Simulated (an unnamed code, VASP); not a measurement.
# I (solid I2 (Cmce)): VASP beside the unnamed code, part 2 of 2

One calculation is typed for both programs; each brings its own data sets. How far apart do they land? The cell is taken from a series of runs on this material, whose earlier steps may have relaxed, scaled, displaced or heated it; both programs get it as it stands.

VASP 6.6.1 and the unnamed code.

So far. Step 2 (VASP: single point, HSE06): The k-mesh is coarse for exact exchange; levels may shift by about 0.1 eV on a finer one.

### 3. The unnamed code: single point, HSE06

Level of this step: the unnamed code beside VASP: Kohn-Sham DFT, plane waves, HSE06 (unnamed code).

The unnamed code runs on its PAW soft_1 files.

The same cell, functional, mesh and smearing now go to the unnamed code.

The input, input.yaml:

```yaml
crystal:
  lattice:
    - [3.7505467424, -2.1964930304, 0.0]
    - [3.7505467424, 2.1964930304, 0.0]
    - [0.0, 0.0, 9.6257375893]
  atoms:
    - { symbol: I, position: [0.8265749158, 0.1734250842, 0.1227631169] }
    - { symbol: I, position: [0.6734250842, 0.3265749158, 0.6227631169] }
    - { symbol: I, position: [0.1734250842, 0.8265749158, 0.8772368831] }
    - { symbol: I, position: [0.3265749158, 0.6734250842, 0.3772368831] }
basis:
  ecutwfc: 420
  xc_grid: 2
hamiltonian:
  xc: hse06
  pseudopotentials: { kind: paw, paw: { folder: soft_1 } }
kpoints:
  mp_grid: { grid: [5, 5, 2] }
scf:
  occupations: { method: fermi_dirac, width: 0.01 }
  max_iter: 150
output:
  forces: true
  stress: true
checkpoint:
  write: "../I.hse06.run"
  compress: false
  write_wavefunctions: false
  write_every: 100000
```

On the command line:

```bash
$ dft run input.yaml --threads 4 --pin off --max-ram 13189MiB --backend cpu --events-out ev --progress --plain --runs-dir out
```

Numbers of over 12 decimals in the logs are rounded to 6 here.

What it wrote:

```text
Warning: output.stress: scf.convergence.dr2_threshold = 1e-7 eV (the SCF's general default) is looser than the 4e-10 eV advised for a printed stress (1e-10 eV for each atom of the cell: 4). What an SCF threshold leaves in a stress goes as its square root, and in the free energy as the threshold itself, and one threshold admits the most on a small cell: [figures from the program's tests cut] Set scf.convergence.dr2_threshold to 4e-10 eV or tighter. The threshold is an SCF's pass mark: one that does not reach it within its budget of iterations ends unconverged, or closes short of it on a stop that the run arms, and scf.convergence.dr2_threshold's page says what that costs each kind of run
Warning: output.stress: scf.exx.energy_threshold = 1e-6 eV is looser than the 4e-8 eV advised for a stress under a hybrid functional (1e-8 eV for each atom of the cell: 4). Every SCF of the exchange loop can meet its threshold on dr2 while the loop round them stops early: no threshold on dr2 bounds what that leaves in the stress. Set scf.exx.energy_threshold to 4e-8 eV or tighter. The threshold is the loop's pass mark: a loop that does not reach it within its budget of cycles ends unconverged, and scf.exx.energy_threshold's page has the law
Engine: dft, aarch64-unknown-linux-gnu
Pseudopotentials: kind: paw
Pseudopotential: I, paw, valence charge 17, recommended cutoff 420 eV (normal), soft_1/I.paw
Functional definition: HSE06
  parameter a = 0.25
  parameter omega = 0.11/bohr
  exchange = pbe_x - a*pbe_x_sr(omega) + a*exact_x_sr(omega)
  correlation = pbe_c
Crystal: 4 atoms, lattice volume = 158.595 Å³
Basis set: ecut = 420 eV, 3127 PW (Γ), exchange–correlation on 60×60×144 points (8 copies of the dense FFT grid, shifted against one another)
Bands: 41, of which v1, the nominal top of the filled ones, is band 34 counted from 1 (33 counted from 0)
Symmetry: 8 space group operations
Space group: Cmce (ITA 64), of the structure as read, at distance tolerance 5.4e-5 Å
k-points: 18 of 50
Non-local potential: I, projectors of the file, l = 0: 2, l = 1: 2, l = 2: 2, l = 3: 1
PAW form: soft (Blöchl's): semilocal exchange-correlation on the pseudo side does not see the compensation charge
PAW frozen core: I, regenerated for the run's functional, and the local potential with it (the file was generated under x = pbe(κ = 0.804, μ = 0.219515), c = pbe(β = 0.066725))
PAW one-centre angular grid: I, 590 points (default); XC on 96 Gauss nodes
Initial density: superposition of atomic densities (chi_scale 0.1, normalization cell)
Initial wavefunctions: pseudopotential atomic-orbital guess
Functional: x = pbe(κ = 0.804, μ = 0.219515), c = pbe(β = 0.066725), warm-up for x = pbe(κ = 0.804, μ = 0.219515) + 0.25 (exact − pbe) at short range (hse, ω = 0.207870 Å⁻¹), c = pbe(β = 0.066725); HSE06 as pw.x's `hse` composes it (authors' and Libxc's form: `xc: wpbeh`)
iter 1 solved again at ethr=8.77e-4 eV; its pass at ethr=1.00e-1 eV (dr2=5.96e-1 eV) is discarded
SCF iter   1: F=—  HF=-30052.087398 eV  |F-HF|=—  |Δ(HF+E_count)|=         —  Δρ=2.04e-2  dr2=5.67e-1  ethr=8.77e-4  ⟨swp⟩=8.7  Hψ=4212  notcnv=0
preconditioner: auto → none  [insulator: Δε(μ)=1.265 eV  Ē_g=10.223 eV  σ=0.010 eV  W_gap=1.00  n_scr=36 (ndim 8)  ℏωp=15.6 eV  f_vac=0.034  D(μ)=0.00/eV (n_scr^D=0)]
SCF iter   2: F=—  HF=-30051.910960 eV  |F-HF|=—  |Δ(HF+E_count)|=   1.76e-1  Δρ=8.11e-3  dr2=7.13e-2  ethr=8.34e-4  ⟨swp⟩=3.6  Hψ=1689  notcnv=0  defer=4
iter 3 solved again at ethr=3.43e-6 eV; its pass at ethr=1.05e-4 eV (dr2=2.33e-3 eV) is discarded
SCF iter   3: F=—  HF=-30051.898100 eV  |F-HF|=—  |Δ(HF+E_count)|=   1.29e-2  Δρ=1.29e-3  dr2=2.23e-3  ethr=3.43e-6  ⟨swp⟩=4.7  Hψ=3662  notcnv=0  defer=22
SCF iter   4: F=—  HF=-30051.897842 eV  |F-HF|=—  |Δ(HF+E_count)|=   2.58e-4  Δρ=5.01e-4  dr2=3.22e-4  ethr=3.28e-6  ⟨swp⟩=3.9  Hψ=2085  notcnv=0  defer=8
SCF iter   5: F=-30051.897818 eV  HF=-30051.897854 eV  |F-HF|=3.63e-5  |Δ(HF+E_count)|=   1.15e-5  Δρ=1.86e-4  dr2=6.37e-5  ethr=4.74e-7  ⟨swp⟩=3.8  Hψ=1737  notcnv=0  defer=4
SCF 1 stopped early in 5 iterations: F = -30051.897818 eV  dr2 = 6.37e-5
  greatest PAW one-centre occupation: 0.999 electrons in one spin orbital (limit 2), on the I atom at site 2 (counted from 0), in its partial waves of l = 2
Initial density: handed on by an earlier stage of this run
Initial wavefunctions: those handed on with the density
Functional: x = pbe(κ = 0.804, μ = 0.219515) + 0.25 (exact − pbe) at short range (hse, ω = 0.207870 Å⁻¹), c = pbe(β = 0.066725); HSE06 as pw.x's `hse` composes it (authors' and Libxc's form: `xc: wpbeh`)
Exchange kernel: α = 0.2500, screened, ω = 0.2079 Å⁻¹, Wigner–Seitz truncation, v(0) = 1045.5765 eV·Å³, q-mesh 5×5×2, nearest image of the exchange supercell L = 19.25 Å, pair-density grid 18×18×40, without the augmentation charges, whose exchange is taken in its separable form by FFT convolution over the k-point mesh (sized by the pseudopotential files, 27×27×72 at the most), smooth part of the exact exchange by density-matrix convolution
Frozen-core exchange: fock
SCF iter   1: F=—  HF=-30070.238794 eV  |F-HF|=—  |Δ(HF+E_count)|=         —  Δρ=3.17e-3  dr2=1.42e-2  ethr=9.36e-7  ⟨swp⟩=7.5  Hψ=3388  notcnv=0
preconditioner: auto → none  [insulator: Δε(μ)=1.734 eV  Ē_g=11.518 eV  σ=0.010 eV  W_gap=1.00  n_scr=36 (ndim 8)  ℏωp=15.6 eV  f_vac=0.041  D(μ)=0.00/eV (n_scr^D=0)]
SCF iter   2: F=—  HF=-30070.234566 eV  |F-HF|=—  |Δ(HF+E_count)|=   4.23e-3  Δρ=7.88e-4  dr2=3.03e-3  ethr=9.36e-7  ⟨swp⟩=4.1  Hψ=2495  notcnv=0
SCF iter   3: F=—  HF=-30070.249046 eV  |F-HF|=—  |Δ(HF+E_count)|=   1.45e-2  Δρ=6.36e-4  dr2=5.88e-4  ethr=9.36e-7  ⟨swp⟩=4.1  Hψ=2264  notcnv=0
[...]
SCF iter   5: F=—  HF=-30070.249327 eV  |F-HF|=—  |Δ(HF+E_count)|=   4.20e-4  Δρ=1.23e-4  dr2=2.15e-5  ethr=5.50e-9  ⟨swp⟩=4.4  Hψ=2511  notcnv=0
SCF iter   6: F=-30070.249321 eV  HF=-30070.249322 eV  |F-HF|=4.01e-8  |Δ(HF+E_count)|=   5.70e-6  Δρ=7.50e-6  dr2=2.86e-6  ethr=5.50e-9  ⟨swp⟩=4.0  Hψ=2085  notcnv=0
SCF 2 stopped early in 6 iterations: F = -30070.249321 eV  dr2 = 2.86e-6
  Residual-converged pass: ⟨swp⟩=3.9  Hψ=2096  notcnv=0  max |occ|·‖R‖ = 6.4e-6 eV (tolerance 6.7e-6 eV)  dr2=2.85e-6  dr2_onsite=2.49e-8  max |Δocc| = 0.0e0
  greatest PAW one-centre occupation: 0.999 electrons in one spin orbital (limit 2), on the I atom at site 3 (counted from 0), in its partial waves of l = 2
hybrid outer 1: dexx = +1.767e-2 eV, tail = 1.59e-4 eV
Exchange kernel: α = 0.2500, screened, ω = 0.2079 Å⁻¹, Wigner–Seitz truncation, v(0) = 1045.5765 eV·Å³, q-mesh 5×5×2, nearest image of the exchange supercell L = 19.25 Å, pair-density grid 18×18×40, without the augmentation charges, whose exchange is taken in its separable form by FFT convolution over the k-point mesh (sized by the pseudopotential files, 27×27×72 at the most), smooth part of the exact exchange by density-matrix convolution
Frozen-core exchange: fock
SCF iter   1: F=—  HF=-30070.249470 eV  |F-HF|=—  |Δ(HF+E_count)|=         —  Δρ=5.29e-5  dr2=3.57e-6  ethr=1.17e-6  ⟨swp⟩=3.2  Hψ=1499  notcnv=0
preconditioner: auto → none  [insulator: Δε(μ)=1.763 eV  Ē_g=11.542 eV  σ=0.010 eV  W_gap=1.00  n_scr=36 (ndim 8)  ℏωp=15.6 eV  f_vac=0.046  D(μ)=0.00/eV (n_scr^D=0)]
SCF iter   2: F=—  HF=-30070.249472 eV  |F-HF|=—  |Δ(HF+E_count)|=   2.33e-6  Δρ=2.55e-5  dr2=8.06e-7  ethr=4.65e-9  ⟨swp⟩=4.0  Hψ=2067  notcnv=0
SCF iter   3: F=—  HF=-30070.249472 eV  |F-HF|=—  |Δ(HF+E_count)|=   2.30e-7  Δρ=1.12e-5  dr2=7.96e-8  ethr=9.39e-10  ⟨swp⟩=3.3  Hψ=1552  notcnv=0
SCF iter   4: F=—  HF=-30070.249472 eV  |F-HF|=—  |Δ(HF+E_count)|=   1.24e-7  Δρ=2.41e-6  dr2=1.21e-8  ethr=1.05e-10  ⟨swp⟩=4.6  Hψ=1865  notcnv=0  defer=3
SCF iter   5: F=—  HF=-30070.249472 eV  |F-HF|=—  |Δ(HF+E_count)|=   2.37e-9  Δρ=9.15e-7  dr2=2.70e-9  ethr=1.69e-11  ⟨swp⟩=4.0  Hψ=2040  notcnv=0
SCF iter   6: F=-30070.249472 eV  HF=-30070.249472 eV  |F-HF|=4.73e-11  |Δ(HF+E_count)|=  6.55e-10  Δρ=2.67e-7  dr2=2.26e-10  ethr=3.12e-12  ⟨swp⟩=3.0  Hψ=1538  notcnv=0
SCF 3 converged in 6 iterations: F = -30070.249472 eV  dr2 = 2.26e-10
  Residual-converged pass: ⟨swp⟩=3.0  Hψ=1867  notcnv=0  max |occ|·‖R‖ = 6.0e-7 eV (tolerance 6.3e-7 eV)  dr2=2.21e-10  dr2_onsite=1.80e-11  max |Δocc| = 0.0e0
hybrid outer 2: dexx = +2.790e-6 eV, tail = 9.74e-8 eV, Δε = 2.10e-3 eV (about 1.02e-4 eV left of the loop's levels), ΔF = 1.30e-2 eV/Å (tail 2.81e-3)
Exchange kernel: α = 0.2500, screened, ω = 0.2079 Å⁻¹, Wigner–Seitz truncation, v(0) = 1045.5765 eV·Å³, q-mesh 5×5×2, nearest image of the exchange supercell L = 19.25 Å, pair-density grid 18×18×40, without the augmentation charges, whose exchange is taken in its separable form by FFT convolution over the k-point mesh (sized by the pseudopotential files, 27×27×72 at the most), smooth part of the exact exchange by density-matrix convolution
Frozen-core exchange: fock
SCF iter   1: F=—  HF=-30070.249472 eV  |F-HF|=—  |Δ(HF+E_count)|=         —  Δρ=1.47e-6  dr2=2.17e-9  ethr=7.16e-10  ⟨swp⟩=6.8  Hψ=1725  notcnv=0
SCF iter   2: F=-30070.249472 eV  HF=-30070.249472 eV  |F-HF|=7.28e-12  |Δ(HF+E_count)|=  1.93e-10  Δρ=5.20e-7  dr2=3.51e-10  ethr=2.88e-12  ⟨swp⟩=4.0  Hψ=2001  notcnv=0
SCF 4 converged in 2 iterations: F = -30070.249472 eV  dr2 = 3.51e-10
  Residual-converged pass: ⟨swp⟩=3.0  Hψ=1382  notcnv=0  max |occ|·‖R‖ = 9.1e-7 eV (tolerance 9.6e-7 eV)  dr2=3.53e-10  dr2_onsite=2.29e-11  max |Δocc| = 0.0e0
hybrid outer 3: dexx = +1.501e-9 eV, tail = 7.95e-10 eV, Δε = 4.12e-5 eV (about 8.01e-6 eV left of the loop's levels), ΔF = 2.69e-4 eV/Å (tail 2.54e-4)
hybrid SCF converged: 3 outer / 14 inner (+5 warm-up), last move |dexx| = 1.50e-9 eV, tail = 7.95e-10 eV
Stability not checked: this state was not tested for a lower state beside it, because the functional holds exact exchange (a hybrid, or Hartree-Fock), whose exchange loop this test does not read (fock_operator; see scf.lower_state_search)
Free energy (F): -30070.249472 eV
Frozen-core exchange: fock
Harris-Foulkes:  -30070.249472 eV  (|F-HF|=7.28e-12)
Internal energy: -30070.249472 eV  (E = F + TS)
E sigma→0 (E₀):  -30070.249472 eV
Fermi energy:    6.130175 eV
--- Per-component energies (eV) ---
  E_band       = -1682.187269
  E_kinetic    = 635.195493
  E_local      = -8576.416853  (includes V_loc(G=0)·N_el)
  E_nonlocal   = 441.995563
  E_hartree    = 3850.806620
  E_xc         = -350.876269
  E_vxc        = -358.663967  (∫ρ·V_xc dr)
  E_exx        = -199.920524  (= α·E_x^exact, valence–valence)
  E_paw        = -19021.491298  (= ΣΔE_a)
  E_vpaw       = -1126.059437  (= ΣTr[D̂ρ^β])
  E_aug_tail   = -0.009947  (compensation charges beyond the density's cutoff)
  E_ewald      = -6848.102231
  E_core_change = -1.430026  (= ΣΔE_core)
  E_smearing   = -0.000000  (= −TS)
  E_closure    = 0.000000  (closes the sum)
  Σ components = -30070.249472   (vs F -30070.249472, Δ=0.00e0)
--- Forces (eV/Å), atoms counted from 1 ---
  atom   1  I     -0.00000000    -0.28680414    -0.41370463
  atom   2  I      0.00000000     0.28680414    -0.41370463
  atom   3  I      0.00000000     0.28680414     0.41370463
  atom   4  I     -0.00000000    -0.28680414     0.41370463
  max |Σ_I F_I| component: 1.67e-16 eV/Å
--- Stress (GPa, compression-positive) ---
        1.112110       0.000000      -0.000000
        0.000000       1.325193      -0.000000
       -0.000000      -0.000000       0.565939
  P = ⅓ Tr σ = 1.0011 GPa (10.011 kbar)
--- Band table (eV; the first three rows and the last of 18) ---
  k-point 0: bands = [... 30 lower, 4.1303, 4.4941, 4.6712, 5.2507, 7.1710, 8.1505]
  k-point 1: bands = [... 30 lower, 4.5820, 4.5820, 5.0321, 5.0321, 7.3556, 7.3556]
  k-point 2: bands = [... 30 lower, 4.4435, 4.8209, 4.8822, 5.2047, 7.1249, 7.7934]
  k-point 17: bands = [... 30 lower, 3.9846, 3.9846, 4.1454, 4.1454, 7.6907, 7.6907]
  guard bands above this table: 5 of the run's 41 bands. The solve was not asked for them (output.publish_guard_bands: true or output.eigenvalues: true publishes all)
```

Wall time 35 s (4 threads of Arm Neoverse V1, shared host); peak memory 2.5 GiB.

The run ends at a pressure of 1.00 GPa, with forces up to 0.50 eV/Å.

### 4. Side by side

Known differences besides the potentials themselves: exact exchange at q = 0 is treated differently, which shows on coarse meshes; VASP keeps PBE cores, the unnamed code makes them for the functional; the data sets hold 68 valence electrons in the unnamed code (on its PAW soft_1 files) and 28 in VASP; the cutoff is 420 eV in the unnamed code and 400 eV in VASP; VASP takes a coarser grid for exact exchange (PRECFOCK = Fast). Total energies have different zeros and are not compared.

Compared:

```csv
quantity,unnamed code,VASP,difference
pressure (GPa),1.00,0.84,+0.16
gap on the k mesh (eV),1.763,1.764,-0.001
```

Forces (eV/Å; atoms numbered as in POSCAR):

```csv
atom,"unnamed code x, y, z","VASP x, y, z"
I1,"0.000, -0.287, -0.414","0.000, -0.309, -0.434"
I2,"0.000, 0.287, -0.414","0.000, 0.309, -0.434"
I3,"0.000, 0.287, 0.414","0.000, 0.309, 0.434"
I4,"0.000, -0.287, 0.414","0.000, -0.309, 0.434"
```

The forces differ by 17 meV/Å r.m.s., which is 5.7 % of the r.m.s. force of 0.308 eV/Å (both taken over all components). A gap on the mesh is an upper bound, since the band edges may lie between its points.

### 5. Results

```json
{
 "r.m.s. force difference (single point, HSE06)": "5.7 % of the r.m.s. force"
}
```

**Reading.** The r.m.s. force difference is 5.7 % of the r.m.s. force (single point, HSE06), beyond the 3 % picked in this series as the mark of a large difference. The data sets hold unlike numbers of valence electrons (68 in the unnamed code and 28 in VASP), so part of the differences may come from the potentials. What causes the difference of the single point, HSE06 pair stays open here. How closely two codes agree says nothing of how well the functional describes the real material.

[Lines on the potential files, build, host, timing and source positions are cut from VASP's logs without a mark.]

[Logs are printed without paths, hosts, clocks, repeated set-up lines and the standing remarks that a program may print on its own settings, such as how far it seeks lower states.]

[Hosts, paths, dates, database ids (printed as entryN), source tags and the programs' standing remarks are cut or masked in the printed files.]

[VASP runs that did not converge can be left out without a line of their own.]
